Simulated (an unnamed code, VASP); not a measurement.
# Cross-check of In2O3 between VASP and the unnamed code

Aim: how closely do two programs agree when they are given the same cell, functional and k mesh? The structure shown is the end of the unnamed-code relaxation below.

Calculated with the unnamed code; plane waves, with VASP 6.6.1 beside it; PBEsol.

### 1. The starting structure

The structure is trigonal, space group R-3c (No. 167). Conventional cell: a = 5.446 Å, b = 5.446 Å, c = 14.097 Å, α = 90.00°, β = 90.00°, γ = 120.00°. In has 6 O at 2.09 to 2.22 Å nearest. Nearest to O lie 4 In at 2.09 to 2.22 Å. Farther neighbours and most contacts between anions are not listed.

Coordinates:

```cif
data_structure
_symmetry_space_group_name_H-M 'R-3c:H'
_symmetry_Int_Tables_number 167
_cell_length_a 5.4456
_cell_length_b 5.4456
_cell_length_c 14.0966
_cell_angle_alpha 90.000
_cell_angle_beta 90.000
_cell_angle_gamma 120.000
_cell_volume 362.02
loop_
_atom_site_label
_atom_site_type_symbol
_atom_site_symmetry_multiplicity
_atom_site_Wyckoff_symbol
_atom_site_fract_x
_atom_site_fract_y
_atom_site_fract_z
_atom_site_occupancy
In1 In 12 c 0.33333 0.66667 0.02589 1
O1 O 18 e 0.29461 0.00000 0.25000 1
```

### 2. The unnamed code: relaxation, PBEsol

The unnamed code runs on its PAW soft_1 files.

This run makes the geometry at which the two programs are then compared.

File input.yaml:

```yaml
crystal:
  lattice:
    - [2.7562973482, 1.5913490143, 4.845315334]
    - [-2.7562973482, 1.5913490143, 4.845315334]
    - [0.0, -3.1826980336, 4.8453153323]
  atoms:
    - { symbol: In, position: [0.3574280141, 0.3574280141, 0.3574280141] }
    - { symbol: In, position: [0.1425719859, 0.1425719859, 0.1425719859] }
    - { symbol: In, position: [0.6425719859, 0.6425719859, 0.6425719859] }
    - { symbol: In, position: [0.8574280141, 0.8574280141, 0.8574280141] }
    - { symbol: O, position: [0.5458356009, 0.9541643991, 0.25] }
    - { symbol: O, position: [0.25, 0.5458356009, 0.9541643991] }
    - { symbol: O, position: [0.9541643991, 0.25, 0.5458356009] }
    - { symbol: O, position: [0.4541643991, 0.0458356009, 0.75] }
    - { symbol: O, position: [0.75, 0.4541643991, 0.0458356009] }
    - { symbol: O, position: [0.0458356009, 0.75, 0.4541643991] }
kpoints:
  mp_grid: { grid: [6, 6, 6] }
scf:
  occupations: { method: fermi_dirac, width: 0.02 }
hamiltonian:
  xc: pbesol
  pseudopotentials: { kind: paw, paw: { folder: soft_1 }, xc_functional: pbe }
basis:
  ecutwfc: 600
output:
  forces: true
  stress: true
relax:
  f_tol: 0.005
  max_steps: 70
  cell: { stress_tol: 0.02, p_target: 10 }
```

The run is started by

```bash
> dft run input.yaml --threads 4 --pin off --max-ram 10240MiB --backend cpu --events-out ev --progress --plain --runs-dir out
```

Numbers of over 12 decimals in the logs are rounded to 6 here.

The log of the run:

```text
Engine: dft, aarch64-unknown-linux-gnu
Pseudopotentials: kind: paw
Pseudopotential: In, paw, valence charge 13, recommended cutoff 420 eV (normal), soft_1/In.paw
Pseudopotential: O, paw, valence charge 6, recommended cutoff 420 eV (normal), soft_1/O.paw
Functional definition: PBEsol
  exchange = pbesol_x
  correlation = pbesol_c
Crystal: 10 atoms, lattice volume = 127.516 Å³
Basis set: ecut = 600 eV, 4201 PW (Γ), exchange–correlation on 96×96×96 points (8 copies of the dense FFT grid, shifted against one another)
Bands: 54, of which v1, the nominal top of the filled ones, is band 44 counted from 1 (43 counted from 0)
Symmetry: 12 space group operations
Space group: R-3c (ITA 167), of the structure as read, at distance tolerance 5.0e-5 Å
k-points: 32 of 216
Non-local potential: In, projectors of the file, l = 0: 2, l = 1: 2, l = 2: 2, l = 3: 1
Non-local potential: O, projectors of the file, l = 0: 2, l = 1: 2, l = 2: 1
PAW form: soft (Blöchl's): semilocal exchange-correlation on the pseudo side does not see the compensation charge
PAW frozen core: In, regenerated for the run's functional, and the local potential with it (the file was generated under x = pbe(κ = 0.804, μ = 0.219515), c = pbe(β = 0.066725))
PAW frozen core: O, regenerated for the run's functional, and the local potential with it (the file was generated under x = pbe(κ = 0.804, μ = 0.219515), c = pbe(β = 0.066725))
PAW one-centre angular grid: In, 590 points (default); XC on 64 Gauss nodes
PAW one-centre angular grid: O, 110 points (default); XC on 64 Gauss nodes
Initial density: superposition of atomic densities (chi_scale 0.1, normalization cell, long waves kept (reshape's long-wave potential 0.00 eV rms))
Initial wavefunctions: pseudopotential atomic-orbital guess
Functional: x = pbesol(κ = 0.804, μ = 0.123457), c = pbesol(β = 0.046)
SCF iter   1: F=—  HF=-25468.777457 eV  |F-HF|=—  |Δ(HF+E_count)|=         —  Δρ=6.25e-2  dr2=3.21e0  ethr=3.10e-3  ⟨swp⟩=6.3  Hψ=6724  notcnv=0  defer=1
preconditioner: auto → Resta (q_TF=auto, 2.565 Å⁻¹)  ε∞=4.4  [insulator: Δε(μ)=1.189 eV  Ē_g=16.655 eV  σ=0.020 eV  W_gap=1.00  n_scr=32 (ndim 8)  ℏωp=30.8 eV  f_vac=0.000  D(μ)=0.00/eV (n_scr^D=0)  ε∞_Penn≈4.4]
SCF iter   2: F=—  HF=-25468.125532 eV  |F-HF|=—  |Δ(HF+E_count)|=   6.52e-1  Δρ=3.08e-2  dr2=9.02e-1  ethr=3.10e-3  ⟨swp⟩=3.0  Hψ=2828  notcnv=0  defer=148
SCF iter   3: F=—  HF=-25467.880972 eV  |F-HF|=—  |Δ(HF+E_count)|=   2.45e-1  Δρ=4.70e-3  dr2=3.09e-2  ethr=1.03e-3  ⟨swp⟩=3.2  Hψ=3046  notcnv=0  defer=148
SCF iter   4: F=—  HF=-25467.882412 eV  |F-HF|=—  |Δ(HF+E_count)|=   1.44e-3  Δρ=1.35e-3  dr2=2.65e-3  ethr=3.51e-5  ⟨swp⟩=3.0  Hψ=3085  notcnv=0  defer=148
SCF iter   5: F=—  HF=-25467.883972 eV  |F-HF|=—  |Δ(HF+E_count)|=   1.56e-3  Δρ=2.09e-4  dr2=7.74e-5  ethr=3.02e-6  ⟨swp⟩=2.0  Hψ=2303  notcnv=0  defer=148
SCF iter   6: F=—  HF=-25467.883958 eV  |F-HF|=—  |Δ(HF+E_count)|=   1.35e-5  Δρ=6.99e-5  dr2=5.70e-6  ethr=8.79e-8  ⟨swp⟩=2.0  Hψ=2930  notcnv=0  defer=148
SCF iter   7: F=—  HF=-25467.883960 eV  |F-HF|=—  |Δ(HF+E_count)|=   1.41e-6  Δρ=1.78e-5  dr2=3.98e-7  ethr=6.47e-9  ⟨swp⟩=2.0  Hψ=2953  notcnv=0  defer=148
SCF iter   8: F=-25467.883960 eV  HF=-25467.883960 eV  |F-HF|=1.11e-8  |Δ(HF+E_count)|=   2.46e-7  Δρ=3.79e-6  dr2=1.88e-8  ethr=1.14e-10  ⟨swp⟩=4.2  Hψ=6037  notcnv=0
SCF 1 converged in 8 iterations: F = -25467.883960 eV  dr2 = 1.88e-8
  greatest PAW one-centre occupation: 0.990 electrons in one spin orbital (limit 2), on the In atom at site 2 (counted from 0), in its partial waves of l = 2
relax step   1: F+E_penalty+E_count = -25467.88395978 eV  Δ(F+E_penalty+E_count) = +0.000e0 eV  max|allowed force component| = 2.640e-4 eV/Å  Δτ_max = 0.0000 Å  P = -0.003 GPa  Ω = 127.516 Å³  (8 SCF iters, dr2 threshold 1.00e-7 eV, accepted)
[...]
relax step   4: F+E_penalty+E_count = -25467.68559831 eV  Δ(F+E_penalty+E_count) = +4.725e-3 eV  max|allowed force component| = 1.041e-2 eV/Å  Δτ_max = 0.0033 Å  P = +9.846 GPa  Ω = 120.762 Å³  energy of the carried Pulay correction = +6.317e-4 eV  (6 SCF iters, dr2 threshold 1.48e-7 eV, accepted)
[...]
relax step   5: F+E_penalty+E_count = -25467.68017932 eV  Δ(F+E_penalty+E_count) = +5.419e-3 eV  max|allowed force component| = 1.788e-3 eV/Å  Δτ_max = 0.0004 Å  P = +10.006 GPa  Ω = 120.674 Å³  energy of the carried Pulay correction = +6.401e-4 eV  (6 SCF iters, dr2 threshold 9.01e-8 eV, accepted)
[...]
relax step   6: F+E_penalty+E_count = -25467.67962224 eV  Δ(F+E_penalty+E_count) = +5.571e-4 eV  max|allowed force component| = 1.785e-3 eV/Å  Δτ_max = 0.0000 Å  P = +10.003 GPa  Ω = 120.674 Å³  stress off target by 4.25e-3 GPa  SCF on the basis re-selected at this cell (its energy is not comparable with the rows above)  (8 SCF iters)
basis re-selected at this cell: Δ(F+E_penalty+E_count) = +5.571e-4 eV, ΔP = -0.004 GPa vs the last step (what re-selecting the basis moved, of the pressure what is left beyond the Pulay correction that the steps carried, after the strain that the cell walked since its last selection, with what the two solves' SCF thresholds leave and, on support functions, any second-order correction that the steps lacked; it is no m [...]
SCF converged after 8 iterations
Free energy (F): -25467.679622 eV
Harris-Foulkes:  -25467.679622 eV  (|F-HF|=7.28e-12)
Internal energy: -25467.679622 eV  (E = F + TS)
E sigma→0 (E₀):  -25467.679622 eV
Fermi energy:    10.354944 eV
--- Per-component energies (eV) ---
  E_band       = 93.309659
  E_kinetic    = 1902.402947
  E_local      = -5409.987203  (includes V_loc(G=0)·N_el)
  E_nonlocal   = 1642.519427
  E_hartree    = 2126.479654
  E_xc         = -987.293969
  E_vxc        = -899.873600  (∫ρ·V_xc dr)
  E_paw        = -17513.339151  (= ΣΔE_a)
  E_vpaw       = -1394.712104  (= ΣTr[D̂ρ^β])
  E_aug_tail   = 0.000883  (compensation charges beyond the density's cutoff)
  E_ewald      = -7229.617553
  E_core_change = 1.155341  (= ΣΔE_core)
  E_smearing   = -0.000000  (= −TS)
  E_closure    = 0.000000  (closes the sum)
  Σ components = -25467.679622   (vs F -25467.679622, Δ=0.00e0)
--- Forces (eV/Å), atoms counted from 1 ---
  atom   1  In     0.00000000     0.00000000    -0.00151558
  atom   2  In    -0.00000000    -0.00000000     0.00151558
  atom   3  In     0.00000000    -0.00000000     0.00151558
  atom   4  In     0.00000000     0.00000000    -0.00151558
  atom   5  O      0.00178514    -0.00000000     0.00000000
  atom   6  O     -0.00089257     0.00154598     0.00000000
  atom   7  O     -0.00089257    -0.00154598    -0.00000000
  atom   8  O     -0.00178514    -0.00000000    -0.00000000
  atom   9  O      0.00089257    -0.00154598    -0.00000000
  atom  10  O      0.00089257     0.00154598     0.00000000
  max |Σ_I F_I| component: 1.32e-17 eV/Å
--- Stress (GPa, compression-positive) ---
       10.004252      -0.000000       0.000000
       -0.000000      10.004252       0.000000
        0.000000       0.000000       9.999388
  P = ⅓ Tr σ = 10.0026 GPa (100.026 kbar)
--- Relaxed structure (5 steps of the walk, 5 accepted, 1 SCFs on fresh bases) ---
  F+E_penalty+E_count = -25467.67962224 eV   max|allowed force component| = 1.785e-3 eV/Å   (the final SCF, on the basis selected at the relaxed cell)
  cell:  # Å, volume = 120.6738 Å³
    - [2.722790, 1.572003, 4.698877]
    - [-2.722790, 1.572003, 4.698877]
    - [0, -3.144007, 4.698877]
  atoms:
    - { symbol: In, position: [0.359228, 0.359228, 0.359228] }
    - { symbol: In, position: [0.140772, 0.140772, 0.140772] }
    - { symbol: In, position: [0.640772, 0.640772, 0.640772] }
    - { symbol: In, position: [0.859228, 0.859228, 0.859228] }
    - { symbol: O, position: [0.544610, 0.955390, 0.250000] }
    - { symbol: O, position: [0.250000, 0.544610, 0.955390] }
    - { symbol: O, position: [0.955390, 0.250000, 0.544610] }
    - { symbol: O, position: [0.455390, 0.044610, 0.75] }
    - { symbol: O, position: [0.75, 0.455390, 0.044610] }
    - { symbol: O, position: [0.044610, 0.75, 0.455390] }
```

Together with a second run for the bands (not shown), it took 35 s on 4 threads of Arm Neoverse V2, shared host.

Reading the cycles: dr2 is the Hartree energy of the density residual (eV), the measure of convergence; HF is the Harris–Foulkes estimate of the energy, which meets the free energy F at convergence.

### 3. VASP: single point, PBEsol, pair 1

The same cell, functional, mesh and smearing now go to VASP, with its own data sets.

Lines of VASP's logs that name or quote its potential files are left out.

File INCAR:

```
SYSTEM = In2O3
PREC = Accurate
ENCUT = 600
EDIFF = 1E-06
NELM = 120
ISMEAR = -1
SIGMA = 0.02
LREAL = .FALSE.
ALGO = Normal
GGA = PS
NBANDS = 54
LORBIT = 11
LWAVE = .FALSE.
LCHARG = .FALSE.
ISIF = 2
LASPH = .TRUE.
GGA_COMPAT = .FALSE.
EFERMI = MIDGAP
KPAR = 2
```

File POSCAR:

```
In2O3
1.0
    2.7227895935      1.5720033031      4.6988769274
   -2.7227895935      1.5720033031      4.6988769274
    0.0000000000     -3.1440066111      4.6988769257
In O
4 6
Direct
    0.3592279370      0.3592279370      0.3592279370
    0.1407720630      0.1407720630      0.1407720630
    0.6407720630      0.6407720630      0.6407720630
    0.8592279370      0.8592279370      0.8592279370
    0.5446099178      0.9553900822      0.2500000000
    0.2500000000      0.5446099178      0.9553900822
    0.9553900822      0.2500000000      0.5446099178
    0.4553900822      0.0446099178      0.7500000000
    0.7500000000      0.4553900822      0.0446099178
    0.0446099178      0.7500000000      0.4553900822
```

File KPOINTS:

```
Automatic mesh
0
Gamma
6 6 6
0 0 0
```

PAW data sets: In_d and O (PBE family, release 64).

The run is started by

```bash
> mpirun -np 2 vasp_std
```

The log of the run:

```text
[banner, memory and clock lines left out]
running    2 mpi-ranks, on    1 nodes
 distrk:  each k-point on    1 cores,    2 groups
 distr:  one band on    1 cores,    1 groups

 POSCAR found type information on POSCAR InO
 POSCAR found :  2 types and      10 ions
|                                                                             |
|               ----> ADVICE to this user running VASP <----                  |
|                                                                             |
|     You enforced a specific xc type in the INCAR file but a different       |
|     [... a line on the potential file left out ...]
|     I HOPE YOU KNOW WHAT YOU ARE DOING!                                     |
|                                                                             |

 LDA part: xc-table for (Slater+PW92), standard interpolation
 POSCAR, INCAR and KPOINTS ok, starting setup
 FFT: planning ... GRIDC
 FFT: planning ... GRID_SOFT
 FFT: planning ... GRID
 WAVECAR not read
 entering main loop
       N       E                     dE             d eps       ncg     rms          rms(c)
DAV:   1     0.135494292390E+04    0.13549E+04   -0.45098E+04  3512   0.262E+03
DAV:   2     0.223984893502E+03   -0.11310E+04   -0.10833E+04  3544   0.705E+02
DAV:   3    -0.439458639309E+02   -0.26793E+03   -0.25995E+03  3802   0.293E+02
DAV:   4    -0.676703822396E+02   -0.23725E+02   -0.23515E+02  4680   0.928E+01
DAV:   5    -0.681463300370E+02   -0.47595E+00   -0.47497E+00  4520   0.142E+01    0.229E+01
DAV:   6    -0.591483439709E+02    0.89980E+01   -0.33357E+01  5224   0.635E+01    0.176E+01
DAV:   7    -0.592629053737E+02   -0.11456E+00   -0.33579E+00  3968   0.105E+01    0.453E+00
DAV:   8    -0.591932342427E+02    0.69671E-01   -0.25487E-01  5400   0.339E+00    0.228E+00
DAV:   9    -0.591676074238E+02    0.25627E-01   -0.51790E-02  5416   0.304E+00    0.392E-01
DAV:  10    -0.591659685553E+02    0.16389E-02   -0.13719E-02  4938   0.122E+00    0.898E-02
DAV:  11    -0.591662991914E+02   -0.33064E-03   -0.16323E-03  5076   0.268E-01    0.910E-02
DAV:  12    -0.591663087135E+02   -0.95221E-05   -0.42571E-04  5136   0.170E-01    0.292E-02
DAV:  13    -0.591663014196E+02    0.72940E-05   -0.51445E-05  5194   0.672E-02    0.572E-03
DAV:  14    -0.591663019223E+02   -0.50275E-06   -0.26104E-06  3300   0.111E-02
   1 F= -.59166302E+02 E0= -.59166302E+02  d E =-.294324E-16
```

OUTCAR, selected parts (step 3):

```text
ion  position               nearest neighbor table
   1  0.359  0.359  0.359-   8 2.09   9 2.09  10 2.09   6 2.22   5 2.22   7 2.22   2 3.08   3 3.23
                             3 3.23   3 3.23   2 3.54   2 3.54   2 3.54   4 3.92   4 3.92   4 3.92
   2  0.141  0.141  0.141-   8 2.09  10 2.09   9 2.09   7 2.22   5 2.22   6 2.22   1 3.08   4 3.23
                             4 3.23   4 3.23   1 3.54   1 3.54   1 3.54   3 3.92   3 3.92   3 3.92
   3  0.641  0.641  0.641-   5 2.09   6 2.09   7 2.09   9 2.22   8 2.22  10 2.22   4 3.08   1 3.23
                             1 3.23   1 3.23   4 3.54   4 3.54   4 3.54   2 3.92   2 3.92   2 3.92
   4  0.859  0.859  0.859-   5 2.09   7 2.09   6 2.09  10 2.22   8 2.22   9 2.22   3 3.08   2 3.23
                             2 3.23   2 3.23   3 3.54   3 3.54   3 3.54   1 3.92   1 3.92   1 3.92
   5  0.545  0.955  0.250-   3 2.09   4 2.09   1 2.22   2 2.22
   6  0.250  0.545  0.955-   3 2.09   4 2.09   1 2.22   2 2.22
   7  0.955  0.250  0.545-   4 2.09   3 2.09   2 2.22   1 2.22
   8  0.455  0.045  0.750-   1 2.09   2 2.09   3 2.22   4 2.22
   9  0.750  0.455  0.045-   1 2.09   2 2.09   3 2.22   4 2.22
  10  0.045  0.750  0.455-   2 2.09   1 2.09   4 2.22   3 2.22

  LATTYP: Found a trigonal (rhomboedric) cell.
 ALAT       =     5.6536910010
 COS(alpha) =     0.5361324179

 Subroutine GETGRP returns: Found 12 space group operations
 (whereof  6 operations were pure point group operations)

The static configuration has the point symmetry S_6 .
 The point group associated with its full space group is D_3d.

 Found     32 irreducible k-points:

   k-points           NKPTS =     32   k-points in BZ     NKDIM =     32   number of bands    NBANDS=     54

   dimension x,y,z NGX =    48 NGY =   48 NGZ =   48
   dimension x,y,z NGXF=    96 NGYF=   96 NGZF=   96

   ENCUT  =  600.0 eV  44.10 Ry    6.64 a.u.  11.29 11.29 11.29*2*pi/ulx,y,z

   NELECT =      88.0000    total number of electrons

 k-points in reciprocal lattice and weights: Automatic mesh
   0.00000000  0.00000000  0.00000000       0.005
   0.16666667 -0.00000000 -0.00000000       0.028
   0.33333333 -0.00000000  0.00000000       0.028
   0.50000000 -0.00000000  0.00000000       0.014
   0.16666667  0.16666667 -0.00000000       0.028
   0.33333333  0.16666667  0.00000000       0.056
   0.50000000  0.16666667  0.00000000       0.056
  -0.33333333  0.16666667  0.00000000       0.056
  -0.16666667  0.16666667  0.00000000       0.028
[...]
-0.33333333  0.50000000  0.33333333       0.028
   0.50000000  0.50000000  0.50000000       0.005

 average (electrostatic) potential at core
       1 -92.1961       2 -92.1961       3 -92.1961       4 -92.1961       5 -67.2436
       6 -67.2436       7 -67.2436       8 -67.2436       9 -67.2436      10 -67.2436

 E-fermi :   6.7610

 k-point     1 :       0.0000    0.0000    0.0000
  band No.  band energies     occupation
    ...
     40       5.6258      2.00000
     41       5.7557      2.00000
     42       5.7557      2.00000
     43       6.0136      2.00000
     44       6.0136      2.00000
     45       7.4729      0.00000
     46      11.5473      0.00000
     47      12.6354      0.00000
     48      13.2970      0.00000
     49      15.5728      0.00000
    ...

 k-point     2 :       0.1667   -0.0000   -0.0000
  band No.  band energies     occupation
    ...
     40       5.5488      2.00000
     41       5.7907      2.00000
     42       5.8184      2.00000
     43       5.8548      2.00000
     44       5.9811      2.00000
     45       8.3431      0.00000
     46      11.8995      0.00000
     47      12.4929      0.00000
     48      13.0299      0.00000
     49      14.6086      0.00000
    ...

 k-point     3 :       0.3333   -0.0000    0.0000
  band No.  band energies     occupation
    ...
     40       5.3959      2.00000
     41       5.4382      2.00000
     42       5.5152      2.00000
     43       5.8983      2.00000
     44       6.0491      2.00000
     45       9.7893      0.00000
     46      12.2216      0.00000
     47      12.2550      0.00000
     48      12.4080      0.00000
     49      13.9848      0.00000
    ...

  Total        7.9523350      7.9523350      7.8462843     -0.0000000      0.0000000      0.0000000
  in kB      105.5826103    105.5826103    104.1745821     -0.0000000      0.0000000      0.0000000
  external PRESSURE =     105.1132675 kB  Pullay stress =       0.0000000 kB

  energy-cutoff  :      600.00
  volume of cell :      120.67
      direct lattice vectors                 reciprocal lattice vectors
     2.722789593  1.572003303  4.698876927     0.183635196  0.106021830  0.070938937
    -2.722789593  1.572003303  4.698876927    -0.183635196  0.106021830  0.070938937
     0.000000000 -3.144006611  4.698876926     0.000000000 -0.212043659  0.070938937

 POSITION                                       TOTAL-FORCE (eV/Angst)
 -----------------------------------------------------------------------------------
      0.00000     -0.00000      5.06390        -0.000000     -0.000000      0.004156
      0.00000     -0.00000      1.98441        -0.000000      0.000000     -0.004156
      0.00000     -0.00000      9.03273        -0.000000      0.000000     -0.004156
      0.00000     -0.00000     12.11222        -0.000000     -0.000000      0.004156
     -1.11847      1.57200      8.22303         0.001673      0.000000      0.000000
     -0.80216     -1.75462      8.22303        -0.000836      0.001448      0.000000
      1.92063      0.18262      8.22303        -0.000836     -0.001448     -0.000000
      1.11847     -1.57200      5.87360        -0.001673      0.000000      0.000000
      0.80216      1.75462      5.87360         0.000836     -0.001448     -0.000000
     -1.92063     -0.18262      5.87360         0.000836      0.001448      0.000000
 -----------------------------------------------------------------------------------
    total drift:                                0.000000     -0.000000      0.000000

  FREE ENERGIE OF THE ION-ELECTRON SYSTEM (eV)
  ---------------------------------------------------
  free  energy   TOTEN  =       -59.1663019223 eV

  energy  without entropy=      -59.1663019223  energy(sigma->0) =      -59.16630192

 total charge
# of ion       s       p       d       tot
------------------------------------------
    1        0.658   0.713  10.096  11.466
    2        0.658   0.713  10.096  11.466
    3        0.658   0.713  10.096  11.466
    4        0.658   0.713  10.096  11.466
    5        1.556   3.458   0.000   5.014
    6        1.556   3.458   0.000   5.014
    7        1.556   3.458   0.000   5.014
    8        1.556   3.458   0.000   5.014
    9        1.556   3.458   0.000   5.014
   10        1.556   3.458   0.000   5.014
--------------------------------------------------
tot         11.967  23.596  40.382  75.945

[... 3 further parts left out ...]
```

The run ends at a pressure of 10.51 GPa, with forces up to 0.0042 eV/Å.

### 4. Side by side

Known differences besides the potentials themselves: the unnamed code makes its cores anew for this functional, VASP keeps those of its PBE data sets; the unnamed code's pressure holds a Pulay correction, VASP's none. Total energies have different zeros and are not compared.

Compared:

```
              quantity  unnamed  VASP  difference
        pressure (GPa)   10.00  10.51       -0.51
gap on the k mesh (eV)   1.430  1.424      +0.006
```

The largest component of a force difference here is 6 meV/Å. A gap on the mesh is an upper bound, since the band edges may lie between its points.

[end of part 1 of 2]

[Lines on the potential files, build, host, timing and source positions are cut from VASP's logs without a mark.]

[Logs are printed without paths, hosts, clocks, repeated set-up lines and the standing remarks that a program may print on its own settings, such as how far it seeks lower states.]

[Hosts, paths, dates, database ids (printed as entryN), source tags and the programs' standing remarks are cut or masked in the printed files.]

[VASP runs that did not converge can be left out without a line of their own.]
